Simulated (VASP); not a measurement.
# SiH4 on the (0 0 1) face of PtSe2, part 4 of 6

Wanted: the adsorption energy and geometry of SiH4 on the (0 0 1) face of PtSe2. The molecule starts over a top site, tilted. The start is a cell from a database of measured crystal structures.

VASP 6.6.1, plane waves and PAW; the level of theory is named at each step.

So far. Step 4 (The free molecule): The run ended after 8 ionic steps, 0.009 eV below its first step, once the forces on the free atoms met EDIFFG = -0.03. Step 4 (The free molecule): Energy at zero smearing: -19.08475 eV.

The database entry behind the starting cell has ideal inner coordinates that were not refined, so it need not match the best structure at ambient conditions.

## Step 6: Going on with the relaxation

Level of this step: RPBE; plane waves and PAW (Se, Pt, H, Si) (VASP).

The relaxation goes on from its last finished geometry.

File INCAR:

```
SYSTEM = SiH4Pt4Se8
PREC = Normal
ENCUT = 300
EDIFF = 1E-05
NELM = 120
ISMEAR = 0
SIGMA = 0.05
LREAL = Auto
ALGO = Fast
GGA = RP
NBANDS = 65
LASPH = .TRUE.
LORBIT = 11
LWAVE = .FALSE.
LCHARG = .FALSE.
NCORE = 4
IBRION = 1
NSW = 70
ISIF = 2
EDIFFG = -0.05
POTIM = 0.3
MAXMIX = 40
IDIPOL = 3
LDIPOL = .TRUE.
DIPOL = 0.5 0.5 0.464
ISYM = 0
```

File POSCAR:

```
SiH4Pt4Se8
1.0
    7.4480012092      0.0000000000      0.0000000000
   -3.7240006046      6.4501582546      0.0000000000
    0.0000000000      0.0000000000     22.8732000000
Se Pt H Si
8 4 4 1
Selective dynamics
Direct
    0.3333333300      0.1666666700      0.3471311400  F F F
    0.3333333300      0.6666666700      0.3471311400  F F F
    0.8333333300      0.1666666700      0.3471311400  F F F
    0.8333333300      0.6666666700      0.3471311400  F F F
    0.1665991091      0.3333547063      0.4640556945  T T T
    0.1665141014      0.8332613487      0.4640225829  T T T
    0.6667098831      0.3333728811      0.4640574215  T T T
    0.6667368602      0.8333388076      0.4636068654  T T T
    0.9997659509      0.9999555687      0.4054720392  T T T
    0.9999271185      0.4998898365      0.4056526064  T T T
    0.5000888053      0.0000604813      0.4056361532  T T T
    0.5001166903      0.5001829158      0.4056492049  T T T
    0.6100531013      0.8504578071      0.6199949104  T T T
    0.6555944426      0.8405045723      0.7257983202  T T T
    0.6973047027      0.6011849463      0.6615746325  T T T
    0.9555428210      0.9701401479      0.6606327696  T T T
    0.7291474516      0.8155838139      0.6670211857  T T T
```

File KPOINTS:

```
Automatic mesh
0
Gamma
3 3 1
0 0 0
```

Potentials, in the order of the species: Se, Pt, H and Si (PBE family, release 64).

Launch:

```sh
$ mpirun -np 4 vasp_std
```

Log:

```text
[... set-up lines as in an earlier step ...]
 entering main loop
       N       E                     dE             d eps       ncg     rms          rms(c)
DAV:   1     0.599849822670E+03    0.59985E+03   -0.24060E+04   650   0.713E+02
DAV:   2     0.144687923474E+02   -0.58538E+03   -0.53388E+03   956   0.175E+02
DAV:   3    -0.733519004717E+02   -0.87821E+02   -0.86134E+02   804   0.740E+01
DAV:   4    -0.758782982591E+02   -0.25264E+01   -0.24933E+01   852   0.137E+01
DAV:   5    -0.759300861153E+02   -0.51788E-01   -0.51710E-01   820   0.196E+00    0.250E+01
RMM:   6    -0.726862560852E+02    0.32438E+01   -0.17991E+01   650   0.125E+01    0.140E+01
RMM:   7    -0.717659934895E+02    0.92026E+00   -0.29789E+00   650   0.578E+00    0.653E+00
RMM:   8    -0.714974924070E+02    0.26850E+00   -0.57520E-01   650   0.228E+00    0.102E+00
RMM:   9    -0.714921390648E+02    0.53533E-02   -0.14754E-01   651   0.118E+00    0.476E-01
RMM:  10    -0.714922328217E+02   -0.93757E-04   -0.20793E-02   654   0.467E-01    0.285E-01
RMM:  11    -0.714919443850E+02    0.28844E-03   -0.81726E-03   664   0.258E-01    0.119E-01
RMM:  12    -0.714919605461E+02   -0.16161E-04   -0.29933E-03   677   0.151E-01    0.913E-02
RMM:  13    -0.714921224944E+02   -0.16195E-03   -0.62912E-04   739   0.585E-02    0.843E-02
RMM:  14    -0.714926492698E+02   -0.52678E-03   -0.34913E-04   637   0.487E-02    0.286E-02
RMM:  15    -0.714927305330E+02   -0.81263E-04   -0.10289E-04   608   0.295E-02    0.164E-02
RMM:  16    -0.714929598227E+02   -0.22929E-03   -0.38224E-05   455   0.142E-02    0.149E-02
RMM:  17    -0.714931503821E+02   -0.19056E-03   -0.70974E-05   480   0.139E-02    0.145E-02
RMM:  18    -0.714931917494E+02   -0.41367E-04   -0.43413E-06   379   0.531E-03    0.103E-02
RMM:  19    -0.714933823333E+02   -0.19058E-03   -0.22150E-05   436   0.110E-02    0.101E-02
RMM:  20    -0.714934068186E+02   -0.24485E-04   -0.15820E-06   257   0.322E-03    0.974E-03
RMM:  21    -0.714934587873E+02   -0.51969E-04   -0.60043E-06   397   0.653E-03    0.305E-03
RMM:  22    -0.714934657971E+02   -0.70098E-05   -0.41238E-07   204   0.218E-03
   1 F= -.71493466E+02 E0= -.71493466E+02  d E =-.714935E+02
 BRION: g(F)=  0.881E-03 g(S)=  0.000E+00
 bond charge predicted
       N       E                     dE             d eps       ncg     rms          rms(c)
DAV:   1    -0.714940246142E+02   -0.56583E-03   -0.63551E-02   670   0.727E-01    0.646E-02
RMM:   2    -0.714940280789E+02   -0.34647E-05   -0.93164E-04   650   0.119E-01    0.523E-02
RMM:   3    -0.714941149104E+02   -0.86831E-04   -0.16145E-04   644   0.493E-02    0.182E-02
RMM:   4    -0.714941188891E+02   -0.39787E-05   -0.41624E-05   558   0.234E-02
   2 F= -.71494119E+02 E0= -.71494119E+02  d E =-.653092E-03
 BRION: g(F)=  0.163E-03 g(S)=  0.000E+00 retain N=  1 mean eig= 1.17
 eig:   1.166
 reached required accuracy - stopping structural energy minimisation
```

Wall time 21 s (4 MPI ranks of Intel Xeon 6975P-C (Granite Rapids), shared host); peak memory 0.73 GiB; 79 s of CPU time.

From OUTCAR (step 6):

```text
   NELECT =      96.0000    total number of electrons

 dipolmoment           0.000000      0.000000      0.000448 electrons x Angstroem

 E-fermi :  -2.6128

 k-point     1 :       0.0000    0.0000    0.0000
  band No.  band energies     occupation
    ...
     44      -4.3151      2.00000
     45      -4.1810      2.00000
     46      -3.5117      2.00000
     47      -2.8775      2.00000
     48      -2.8772      2.00000
     49      -0.5196      0.00000
     50      -0.5189      0.00000
     51      -0.5126      0.00000
     52      -0.2475      0.00000
     53      -0.2411      0.00000
    ...

  Total        3.1607727      3.1804566     -0.7228269      0.0031210      0.0012257     -0.0039389
  in kB        4.6085767      4.6372768     -1.0539205      0.0045506      0.0017871     -0.0057431
  external PRESSURE =       2.7306443 kB  Pullay stress =       0.0000000 kB

 POSITION                                       TOTAL-FORCE (eV/Angst)
 -----------------------------------------------------------------------------------
      1.86200      1.07503      7.94000         0.004860      0.005107     -0.011046
     -0.00000      4.30011      7.94000        -0.004795     -0.001339     -0.003609
      5.58600      1.07503      7.94000        -0.007656      0.008152     -0.011214
      3.72400      4.30011      7.94000         0.004218     -0.008958     -0.011288
     -0.00045      2.14986     10.61468         0.004505     -0.003257     -0.004281
     -1.86303      5.37490     10.61400         0.001402      0.004633     -0.000472
      3.72411      2.15031     10.61503        -0.002468     -0.000685     -0.001390
      1.86260      5.37537     10.60617         0.000172      0.001187      0.034289
      3.72353      6.45026      9.27448         0.004584      0.001487      0.001593
      5.58587      3.22470      9.27735        -0.000064      0.002871     -0.014324
      3.72372      0.00044      9.27660        -0.000866     -0.002595     -0.008486
      1.86207      3.22530      9.27671        -0.000456     -0.005272     -0.019409
      1.37722      5.48542     14.18298         0.014890     -0.002433      0.047062
      1.75325      5.42124     16.60033         0.008612     -0.001684     -0.015731
      2.95411      3.87847     15.13252        -0.013041      0.014674      0.004871
      3.50254      6.25653     15.11101        -0.016127     -0.003907      0.002644
      2.39445      5.26121     15.25744         0.002231     -0.007980      0.010791
 -----------------------------------------------------------------------------------
    total drift:                               -0.008712     -0.002035     -0.043262

  FREE ENERGIE OF THE ION-ELECTRON SYSTEM (eV)
  ---------------------------------------------------
  free  energy   TOTEN  =       -71.4941188891 eV

  energy  without entropy=      -71.4941188891  energy(sigma->0) =      -71.49411889

 vacuum level on the upper side and lower side of the slab         2.548         2.566

[... 6 parts as in an earlier step ...]

[... 8 further parts left out ...]
```

CONTCAR:

```
SiH4Pt4Se8
   1.00000000000000
     7.4480012092000001    0.0000000000000000    0.0000000000000000
    -3.7240006046000000    6.4501582545999998    0.0000000000000000
     0.0000000000000000    0.0000000000000000   22.8732000000000006
  Se              Pt              H               Si
     8     4     4     1
Selective dynamics
Direct
     0.3333333300000021    0.1666666699999979    0.3471311400000019   F   F   F
     0.3333333300000021    0.6666666699999979    0.3471311400000019   F   F   F
     0.8333333300000021    0.1666666699999979    0.3471311400000019   F   F   F
     0.8333333300000021    0.6666666699999979    0.3471311400000019   F   F   F
     0.1665914233994998    0.3333037360818036    0.4640662259826395   T   T   T
     0.1665103757826685    0.8332977087358867    0.4640364878980866   T   T   T
     0.6667022461245096    0.3333738943237579    0.4640817390307392   T   T   T
     0.6667656661192836    0.8333695933981248    0.4636942644343702   T   T   T
     0.9999448621291858    1.0000150769457081    0.4054736701880567   T   T   T
     0.9999528050586256    0.4999416576853803    0.4055989227800377   T   T   T
     0.4999968642515632    0.0000682616911368    0.4055663060151694   T   T   T
     0.5000262779160768    0.5000349910825425    0.4055711742791673   T   T   T
     0.6101269846283460    0.8504321883160433    0.6200697787770570   T   T   T
     0.6556395566071913    0.8404819700736841    0.7257544298787735   T   T   T
     0.6972804893688808    0.6012990601209443    0.6615831871336004   T   T   T
     0.9552563403411467    0.9699809745262985    0.6606426354559857   T   T   T
     0.7293242511625920    0.8156718635479725    0.6670445968658620   T   T   T
```

Hardly anything moved in the relaxation; the energy changed by under 0.2 meV an atom.

This step gave:

```
electronic cycles              : 26
electrons                      : 96
free energy (TOTEN)            : -71.4941 eV
Fermi energy                   : -2.613 eV
dipole moment                  : 0, 0, 4.48e-4 e·Å
gap on the k-mesh              : 1.627 eV
least direct gap on the k-mesh : 1.693 eV
```

The run ended after 2 ionic steps, 0.001 eV below its first step, once the forces on the free atoms met EDIFFG = -0.05.

[end of part 4 of 6]

[Lines on the potential files, build, host, timing and source positions are cut from VASP's logs without a mark.]

[Logs are printed without paths, hosts, clocks, repeated set-up lines and the standing remarks that a program may print on its own settings, such as how far it seeks lower states.]

[Hosts, paths, dates, database ids (printed as entryN), source tags and the programs' standing remarks are cut or masked in the printed files.]

[Runs that stopped without an error message from VASP are left out.]

[In band tables of VASP the shares of atoms and orbitals are scaled to a sum of 1 inside the atoms' spheres.]
